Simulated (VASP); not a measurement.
# TePd (P6_3/mmc) in VASP: a series of runs

TePd is run at these levels: PBEsol; tasks: single point, relaxation of shape and atoms at fixed volume, relaxation of cell and atoms.

Program: VASP 6.6.1. These are calculated values, not measurements. Logs are shortened: lines on timing, memory, paths and dates and some standing lists are left out, and cuts for length are marked.

**1. The cell of the first run**

The structure is hexagonal, space group P6_3/mmc (No. 194). Conventional cell: a = 4.288 Å, b = 4.288 Å, c = 5.809 Å, α = 90.00°, β = 90.00°, γ = 120.00°. Within 3.9 Å of Te (site symmetry -6m2) lie 6 Pd at 2.87 Å and 6 Te at 3.82 Å. Pd (site symmetry -3m) has 6 Te at 2.87 Å and 2 Pd at 2.90 Å within 3.8 Å.

**2. Single point, PBEsol (23.12 Å³/atom)**

Input file INCAR:

```
SYSTEM = TePd
ALGO     = Normal         ! electronic algorithm
EDIFF    = 1E-7           ! SCF threshold, eV
ENCUT    = 520            ! plane-wave cutoff, eV
GGA      = PS             ! functional
ISIF     = 2              ! what is computed and relaxed
ISMEAR   = 0              ! smearing method
LASPH    = .TRUE.         ! aspherical terms in the spheres
LCHARG   = .TRUE.         ! write CHGCAR
LELF     = .TRUE.         ! ELF
LREAL    = .FALSE.        ! projectors in reciprocal space
LVHAR    = .TRUE.       
LWAVE    = .FALSE.        ! write WAVECAR
NBANDS   = 24             ! bands
NELM     = 80             ! most SCF steps
PREC     = Accurate       ! precision mode
SIGMA    = 0.1            ! smearing width, eV
```

Input file KPOINTS:

```
k-points
0
G
  12 12 8
  0 0 0
```

Input file POSCAR:

```
TePd
1.0
    4.2875982054      0.0000000000      0.0000000000
   -2.1437991027      3.7131689671      0.0000000000
    0.0000000000      0.0000000000      5.8089153683
Te Pd
2 2
Direct
    0.3333333333      0.6666666667      0.2500000000
    0.6666666667      0.3333333333      0.7500000000
    0.0000000000      0.0000000000      0.0000000000
    0.0000000000      0.0000000000      0.5000000000
```

Potentials or basis: VASP PAW PBE potentials, release 64 (Te, Pd).

Command:

```bash
cat potpaw_PBE.64/Te/POTCAR potpaw_PBE.64/Pd/POTCAR > POTCAR
mpirun -np 1 vasp_std > vasp.out
```

OUTCAR:

```text
SYSTEM = TePd
   EDIFF = 1E-7
   ENCUT = 520
   GGA = PS
   ISIF = 2
   ISMEAR = 0
   LASPH = .TRUE.
   LREAL = .FALSE.
   NELM = 80
   PREC = Accurate

 ion  position               nearest neighbor table
   1  0.333  0.667  0.250-   3 2.87   4 2.87   3 2.87   4 2.87   3 2.87   4 2.87
   2  0.667  0.333  0.750-   3 2.87   4 2.87   3 2.87   4 2.87   3 2.87   4 2.87
   3  0.000  0.000  0.000-   1 2.87   2 2.87   2 2.87   1 2.87   2 2.87   1 2.87   4 2.90   4 2.90

   4  0.000  0.000  0.500-   1 2.87   2 2.87   2 2.87   1 2.87   2 2.87   1 2.87   3 2.90   3 2.90

  LATTYP: Found a hexagonal cell.
 ALAT       =     4.2875982054
 C/A-ratio  =     1.3548180333

  Lattice vectors:

 A1 = (   4.2875982054,   0.0000000000,   0.0000000000)
 A2 = (  -2.1437991027,   3.7131689671,   0.0000000000)
 A3 = (   0.0000000000,   0.0000000000,   5.8089153683)

Analysis of symmetry for initial positions (statically):
=====================================================================
 Subroutine PRICEL returns:
 Original cell was already a primitive cell.

 Routine SETGRP: Setting up the symmetry group for a
 hexagonal supercell.

 Subroutine GETGRP returns: Found 24 space group operations
 (whereof 12 operations were pure point group operations)
 out of a pool of 24 trial point group operations.

The static configuration has the point symmetry D_3d.
 The point group associated with its full space group is D_6h.

Analysis of symmetry for dynamics (positions and initial velocities):
=====================================================================
 Subroutine PRICEL returns:
 Original cell was already a primitive cell.

 Routine SETGRP: Setting up the symmetry group for a
 hexagonal supercell.

 Subroutine GETGRP returns: Found 24 space group operations
 (whereof 12 operations were pure point group operations)
 out of a pool of 24 trial point group operations.

The dynamic configuration has the point symmetry D_3d.
 The point group associated with its full space group is D_6h.

 Subroutine INISYM returns: Found 24 space group operations
 (whereof 12 operations are pure point group operations),
 and found     1 'primitive' translations

----------------------------------------------------------------------------------------

                                     Primitive cell

  volume of cell :      92.4813

  direct lattice vectors                    reciprocal lattice vectors
     4.287598205  0.000000000  0.000000000     0.233230809  0.134655871  0.000000000
    -2.143799103  3.713168967  0.000000000     0.000000000  0.269311741  0.000000000
     0.000000000  0.000000000  5.808915368     0.000000000  0.000000000  0.172149177

  length of vectors
     4.287598205  4.287598205  5.808915368     0.269311741  0.269311741  0.172149177

  position of ions in fractional coordinates (direct lattice)
     0.333333333  0.666666667  0.250000000
     0.666666667  0.333333333  0.750000000
     0.000000000  0.000000000  0.000000000
     0.000000000  0.000000000  0.500000000

  ion indices of the primitive-cell ions
   primitive index   ion index
                 1           1
                 2           2
                 3           3
                 4           4

----------------------------------------------------------------------------------------

 KPOINTS: k-points

Automatic generation of k-mesh.
 Grid dimensions read from file:
 generate k-points for:   12   12    8

 Generating k-lattice:

  Cartesian coordinates                     Fractional coordinates (reciprocal lattice)
     0.019435901  0.011221323  0.000000000     0.083333333  0.000000000  0.000000000
     0.000000000  0.022442645  0.000000000     0.000000000  0.083333333  0.000000000
     0.000000000  0.000000000  0.021518647     0.000000000  0.000000000  0.125000000

  Length of vectors
     0.022442645  0.022442645  0.021518647

  Shift w.r.t. Gamma in fractional coordinates (k-lattice)
     0.000000000  0.000000000  0.000000000

 Subroutine IBZKPT returns following result:
 ===========================================

 Found     95 irreducible k-points:

 Following reciprocal coordinates:
            Coordinates               Weight
  0.000000  0.000000  0.000000      1.000000
  0.083333  0.000000  0.000000      6.000000
  0.166667  0.000000  0.000000      6.000000
  0.250000  0.000000  0.000000      6.000000
  0.333333  0.000000  0.000000      6.000000
  0.416667 -0.000000  0.000000      6.000000
[... 16 lines left out ...]
  0.250000  0.000000  0.125000     12.000000
  0.333333  0.000000  0.125000     12.000000
 [... further k-points ...]
   k-points           NKPTS =     95   k-points in BZ     NKDIM =     95   number of bands    NBANDS=     24
   number of dos      NEDOS =    301   number of ions     NIONS =      4
   total plane-waves  NPLWV =  49152
   dimension x,y,z NGX =    32 NGY =   32 NGZ =   48
   dimension x,y,z NGXF=    64 NGYF=   64 NGZF=   96
   ions per type =               2   2
   NGX,Y,Z   is equivalent  to a cutoff of  12.41, 12.41, 13.74 a.u.
   NGXF,Y,Z  is equivalent  to a cutoff of  24.82, 24.82, 27.47 a.u.
 SYSTEM =  TePd
   PREC   = accura    normal or accurate (medium, high low for compatibility)
   ISTART =      0    job   : 0-new  1-cont  2-samecut
   ICHARG =      2    charge: 1-file 2-atom 10-const
   ISPIN  =      1    spin polarized calculation?
   LNONCOLLINEAR =      F non collinear calculations
   LSORBIT =      F    spin-orbit coupling
   LASPH  =      T    aspherical Exc in radial PAW
   ENCUT  =  520.0 eV  38.22 Ry    6.18 a.u.   7.97  7.97 10.80*2*pi/ulx,y,z
   NELM   =     80;   NELMIN=  2; NELMDL= -5     # of ELM steps
   EDIFF  = 0.1E-06   stopping-criterion for ELM
   LREAL  =      F    real-space projection
   EDIFFG = 0.1E-05   stopping-criterion for IOM
   NSW    =      0    number of steps for IOM
   IBRION =     -1    ionic relax: 0-MD 1-quasi-New 2-CG
   NFREE  =      0    steps in history (QN), initial steepest desc. (CG)
   ISIF   =      2    stress and relaxation
   ISYM   =      2    0-nonsym 1-usesym 2-fastsym
   POTIM  = 0.5000    time-step for ionic-motion
   TEBEG  =    0.0;   TEEND  =   0.0 temperature during run
   PSTRESS=    0.0 pullay stress
   NELECT =      32.0000    total number of electrons
   NUPDOWN=      -1.0000    fix difference up-down
   EMIN   =  10.00;   EMAX   =-10.00  energy-range for DOS
   EFERMI =   0.00;   METHOD = LEGACY
   ISMEAR =     0;   SIGMA  =   0.10  broadening in eV -4-tet -1-fermi 0-gaus
   EFERMI_NEDOS =   21; number of points for ismear=-14 and -15
   IALGO  =     38    algorithm
   IMIX   =      4    mixing-type and parameters
     AMIX     =   0.40;   BMIX     =  1.00
     AMIX_MAG =   1.60;   BMIX_MAG =  1.00
  volume/ion in A,a.u.               =      23.12       156.02
  Fermi-wavevector in a.u.,A,eV,Ry     =   1.149318  2.171896 17.972369  1.320932
  Thomas-Fermi vector in A             =   2.285988
   LORBIT       =      0    0 simple, 1 ext, 2 COOP (PROOUT), +10 PAW based schemes
   GGA     = PS    functional components
   LHFCALC =     F    Hartree Fock is set to
   AEXX    =    0.0000 exact exchange contribution
   IVDW    =     0    specifies the selected vdW correction
   LEPSILON=     F    determine dielectric tensor
   LRPA    =     F    only Hartree local field effects (RPA)
 non-spin polarized calculation
 Gauss-broadening in eV      SIGMA  =   0.10
  energy-cutoff  :      520.00
  volume of cell :       92.48
 maximum number of plane-waves:      2538
 NGX is ok and might be reduce to    32
   NGX = 15   NGY = 15   NGZ = 21

 number of electron      32.0000005 magnetization

 Free energy of the ion-electron system (eV)
  ---------------------------------------------------
  ext. energy  EPLUGINS =         0.00000000
  ---------------------------------------------------
  free energy    TOTEN  =       -20.26391368 eV

  energy without entropy =      -20.25081094  energy(sigma->0) =      -20.25736231

 E-fermi :   7.7061     XC(G=0): -10.8404

 val. band max:        7.7043721005   @ k =   0.3333   0.3333   0.1250
 cond. band min:       7.7063664252   @ k =   0.1667   0.0000   0.3750
 fundamental gap:      0.0019943248
 Fermi energy:         7.7060762977

 k-point     1 :       0.0000    0.0000    0.0000
  band No.  band energies     occupation
      1      -5.1179      2.00000
      2      -3.1170      2.00000
      3       1.8804      2.00000
      4       2.8778      2.00000
      5       2.8778      2.00000
      6       3.8007      2.00000
[... 16 lines left out ...]
     23      15.5825      0.00000
     24      15.5825      0.00000

 k-point     2 :       0.0833    0.0000    0.0000
  band No.  band energies     occupation
      1      -5.0635      2.00000
      2      -3.1338      2.00000
      3       1.9600      2.00000
      4       2.8992      2.00000
      5       2.9309      2.00000
      6       3.7775      2.00000
[... 16 lines left out ...]
     23      14.7288      0.00000
     24      15.1227      0.00000

 k-point     3 :       0.1667    0.0000    0.0000
  band No.  band energies     occupation
      1      -4.9054      2.00000
      2      -3.1828      2.00000
      3       2.1937      2.00000
      4       2.9564      2.00000
      5       3.0806      2.00000
      6       3.6416      2.00000
[... 16 lines left out ...]
     23      13.8900      0.00000
     24      14.3805      0.00000
[... 514 lines left out ...]
 k-point    23 :       0.2500    0.0000    0.1250
  band No.  band energies     occupation
      1      -4.6171      2.00000
      2      -3.3282      2.00000
      3       2.4722      2.00000
      4       3.0703      2.00000
      5       3.1387      2.00000
      6       3.5598      2.00000
[... 16 lines left out ...]
     23      14.2251      0.00000
     24      14.6112      0.00000

 k-point    24 :       0.3333    0.0000    0.1250
  band No.  band energies     occupation
      1      -4.3255      2.00000
      2      -3.4098      2.00000
      3       2.4067      2.00000
      4       2.8657      2.00000
      5       3.1210      2.00000
      6       3.8946      2.00000
[... 16 lines left out ...]
     23      14.6744      0.00000
     24      15.5438      0.00000

 [... further k-points ...]

------------------------ aborting loop because EDIFF is reached ----------------------------------------

  FORCE on cell =-STRESS in cart. coord.  units (eV):
  Direction    XX          YY          ZZ          XY          YZ          ZX
  --------------------------------------------------------------------------------------
  -------------------------------------------------------------------------------------
  Total       -5.0489145     -5.0489145     -5.0089171      0.0000000      0.0000000      0.0000000
  in kB      -87.4691201    -87.4691201    -86.7761916      0.0000000      0.0000000      0.0000000
  external PRESSURE =     -87.2381439 kB  Pullay stress =       0.0000000 kB

 VOLUME and BASIS-vectors are now :
 -----------------------------------------------------------------------------
  energy-cutoff  :      520.00
  volume of cell :       92.48
      direct lattice vectors                 reciprocal lattice vectors
     4.287598205  0.000000000  0.000000000     0.233230809  0.134655871  0.000000000
    -2.143799103  3.713168967  0.000000000     0.000000000  0.269311741  0.000000000
     0.000000000  0.000000000  5.808915368     0.000000000  0.000000000  0.172149177

 POSITION                                       TOTAL-FORCE (eV/Angst)
 -----------------------------------------------------------------------------------
     -0.00000      2.47545      1.45223         0.000000      0.000000      0.000000
      2.14380      1.23772      4.35669        -0.000000     -0.000000      0.000000
      0.00000      0.00000      0.00000         0.000000     -0.000000      0.000000
      0.00000      0.00000      2.90446         0.000000     -0.000000      0.000000
 -----------------------------------------------------------------------------------
    total drift:                               -0.000000      0.000000      0.000000

  FREE ENERGIE OF THE ION-ELECTRON SYSTEM (eV)
  ---------------------------------------------------
  free  energy   TOTEN  =       -20.2639136806 eV

  energy  without entropy=      -20.2508109391  energy(sigma->0) =      -20.25736231
```

Run time: 1.8 min. Hardware: 1 thread of Intel Xeon 6975P-C (Granite Rapids), shared host; peak memory 0.36 GiB.

What came out:

```
Free energy            : -20.2639 eV
Pressure               : -8.7 GPa
Band gap on the k mesh : zero (bands 16 and 17 overlap by 1.22 eV)
```

Levels at points of the mesh, in eV from the Fermi level:
```tsv
k point	band 13	band 14	band 15	band 16	band 17	band 18	band 19	band 20
(0.00, 0.00, 0.00)	-0.98	-0.98	-0.17	0.45	1.58	1.58	2.45	2.67
(0.50, 0.00, 0.00)	-1.97	-1.85	-1.83	-1.52	0.80	1.99	3.85	3.96
(0.00, 0.00, 0.50)	-1.70	-1.70	0.77	0.77	0.77	0.77	4.22	4.22
(0.50, 0.00, 0.50)	-2.26	-2.26	-0.33	-0.33	0.34	0.34	3.29	3.29
```

Caveat: the cell stands under tension; the PAW data sets were made with another functional, which shifts forces and pressure a little; spin-orbit coupling is left out, which moves the levels of the heavy elements.

**3. Relaxation of shape and atoms at fixed volume, PBEsol (20.39 Å³/atom)**

This run uses another cell than the first one, of 20.39 Å³/atom.

Input file INCAR:

```
SYSTEM = TePd
ALGO = Normal
EDIFF = 1E-6
EDIFFG = -0.01
ENCUT = 600
GGA = PS
IBRION = 2
ISIF = 4
ISMEAR = 0
LASPH = .TRUE.
LCHARG = .FALSE.
LREAL = .FALSE.
LWAVE = .FALSE.
NELM = 100
NSW = 50
PREC = Accurate
SIGMA = 0.1
```

KPOINTS is that of step 2.

Input file POSCAR:

```
TePd
1.0
    4.1149707874      0.0000000000      0.0000000000
   -2.0574853937      3.5636692377      0.0000000000
    0.0000000000      0.0000000000      5.5612029736
Te Pd
2 2
Direct
    0.3333333333      0.6666666667      0.2500000000
    0.6666666667      0.3333333333      0.7500000000
    0.0000000000      0.0000000000      0.0000000000
    0.0000000000      0.0000000000      0.5000000000
```

Potentials or basis: VASP PAW PBE potentials, release 64 (Te, Pd).

Command:

```bash
cat potpaw_PBE.64/Te/POTCAR potpaw_PBE.64/Pd/POTCAR > POTCAR
mpirun -np 1 vasp_std > vasp.out
```

OUTCAR:

```text
SYSTEM = TePd
   EDIFF = 1E-6
   EDIFFG = -0.01
   ENCUT = 600
   GGA = PS
   IBRION = 2
   ISIF = 4
   ISMEAR = 0
   LASPH = .TRUE.
   LREAL = .FALSE.
   NELM = 100
   NSW = 50
   PREC = Accurate

 ion  position               nearest neighbor table
   1  0.333  0.667  0.250-   3 2.75   4 2.75   3 2.75   4 2.75   3 2.75   4 2.75   2 3.66   2 3.66
                             2 3.66   2 3.66   2 3.66   2 3.66
[... 763 lines left out ...]
  --------------------------------------------------------------------------------------
  -------------------------------------------------------------------------------------
  Total        1.9512603      1.9512603      1.8970714      0.0000000     -0.0000000      0.0000000
  in kB       38.3347725     38.3347725     37.2701696      0.0000000     -0.0000000      0.0000000
  external PRESSURE =      37.9799049 kB  Pullay stress =       0.0000000 kB

 VOLUME and BASIS-vectors are now :
 -----------------------------------------------------------------------------
  energy-cutoff  :      600.00
  volume of cell :       81.55
      direct lattice vectors                 reciprocal lattice vectors
     4.114970787  0.000000000  0.000000000     0.243015091  0.140304828  0.000000000
    -2.057485394  3.563669238  0.000000000     0.000000000  0.280609656  0.000000000
     0.000000000  0.000000000  5.561202974     0.000000000  0.000000000  0.179817209

 POSITION                                       TOTAL-FORCE (eV/Angst)
 -----------------------------------------------------------------------------------
     -0.00000      2.37578      1.39030        -0.000000      0.000000      0.000000
      2.05749      1.18789      4.17090         0.000000      0.000000      0.000000
      0.00000      0.00000      0.00000         0.000000      0.000000      0.000000
      0.00000      0.00000      2.78060         0.000000      0.000000      0.000000
 -----------------------------------------------------------------------------------
    total drift:                               -0.000000      0.000000      0.000000

  FREE ENERGIE OF THE ION-ELECTRON SYSTEM (eV)
  ---------------------------------------------------
  free  energy   TOTEN  =       -20.4863884644 eV

  energy  without entropy=      -20.4733619550  energy(sigma->0) =      -20.47987521

 reached required accuracy - stopping structural energy minimisation
```

OSZICAR:

```text
N       E                     dE             d eps       ncg     rms          rms(c)
DAV:   1     0.197282715370E+03    0.19728E+03   -0.15488E+04  3800   0.160E+03
DAV:   2    -0.109460584273E+02   -0.20823E+03   -0.19740E+03  4188   0.298E+02
DAV:   3    -0.206345166611E+02   -0.96885E+01   -0.93099E+01  4496   0.616E+01
DAV:   4    -0.208091350916E+02   -0.17462E+00   -0.17427E+00  4316   0.892E+00
DAV:   5    -0.208128512153E+02   -0.37161E-02   -0.37155E-02  4344   0.132E+00    0.173E+01
DAV:   6    -0.205719036868E+02    0.24095E+00   -0.81096E-01  4096   0.896E+00    0.102E+01
DAV:   7    -0.205196639246E+02    0.52240E-01   -0.31677E-01  3956   0.558E+00    0.256E+00
DAV:   8    -0.204866744654E+02    0.32989E-01   -0.14085E-01  3952   0.400E+00    0.103E+00
DAV:   9    -0.204869928202E+02   -0.31835E-03   -0.57064E-03  4224   0.476E-01    0.690E-01
DAV:  10    -0.204866245972E+02    0.36822E-03   -0.38173E-03  3984   0.528E-01    0.183E-01
DAV:  11    -0.204864111913E+02    0.21341E-03   -0.36431E-04  4048   0.209E-01    0.152E-01
DAV:  12    -0.204863914294E+02    0.19762E-04   -0.94815E-05  4196   0.678E-02    0.360E-02
DAV:  13    -0.204863892198E+02    0.22096E-05   -0.46918E-06  4052   0.163E-02    0.112E-02
DAV:  14    -0.204863884644E+02    0.75534E-06   -0.17238E-06  2096   0.136E-02
   1 F= -.20486388E+02 E0= -.20479875E+02  d E =-.204864E+02
```

CONTCAR:

```text
TePd
   1.00000000000000
     4.1149707873999999    0.0000000000000000    0.0000000000000000
    -2.0574853936999999    3.5636692377000001    0.0000000000000000
     0.0000000000000000    0.0000000000000000    5.5612029736000004
  Te              Pd
     2     2
Direct
     0.3333333332999970    0.6666666667000030    0.2500000000000000
     0.6666666667000030    0.3333333332999970    0.7500000000000000
     0.0000000000000000    0.0000000000000000    0.0000000000000000
     0.0000000000000000    0.0000000000000000    0.5000000000000000

  0.00000000E+00  0.00000000E+00  0.00000000E+00
  0.00000000E+00  0.00000000E+00  0.00000000E+00
  0.00000000E+00  0.00000000E+00  0.00000000E+00
  0.00000000E+00  0.00000000E+00  0.00000000E+00
```

It took 3.1 min on 1 thread of AMD EPYC 9R14 (Zen 4), shared host; peak memory 0.32 GiB.

Results:

- Free energy: -20.4864 eV
- Pressure after relaxing: 3.8 GPa
- Band gap on the k mesh: zero (bands 16 and 17 overlap by 1.38 eV)

Final structure:
```cif
data_structure
_symmetry_space_group_name_H-M 'P 1'
_symmetry_Int_Tables_number 1
_cell_length_a 4.1150
_cell_length_b 4.1150
_cell_length_c 5.5612
_cell_angle_alpha 90.000
_cell_angle_beta 90.000
_cell_angle_gamma 120.000
_cell_volume 81.55
loop_
_atom_site_label
_atom_site_type_symbol
_atom_site_fract_x
_atom_site_fract_y
_atom_site_fract_z
_atom_site_occupancy
Te1 Te 0.33333 0.66667 0.25000 1
Te2 Te 0.66667 0.33333 0.75000 1
Pd1 Pd 0.00000 0.00000 0.00000 1
Pd2 Pd 0.00000 0.00000 0.50000 1
```

Caveat: the PAW data sets were made with another functional, which shifts forces and pressure a little; spin-orbit coupling is left out, which moves the levels of the heavy elements.

[end of part 1 of 2]

The gap in the log of VASP goes by the Fermi energy; the results here count the filled bands.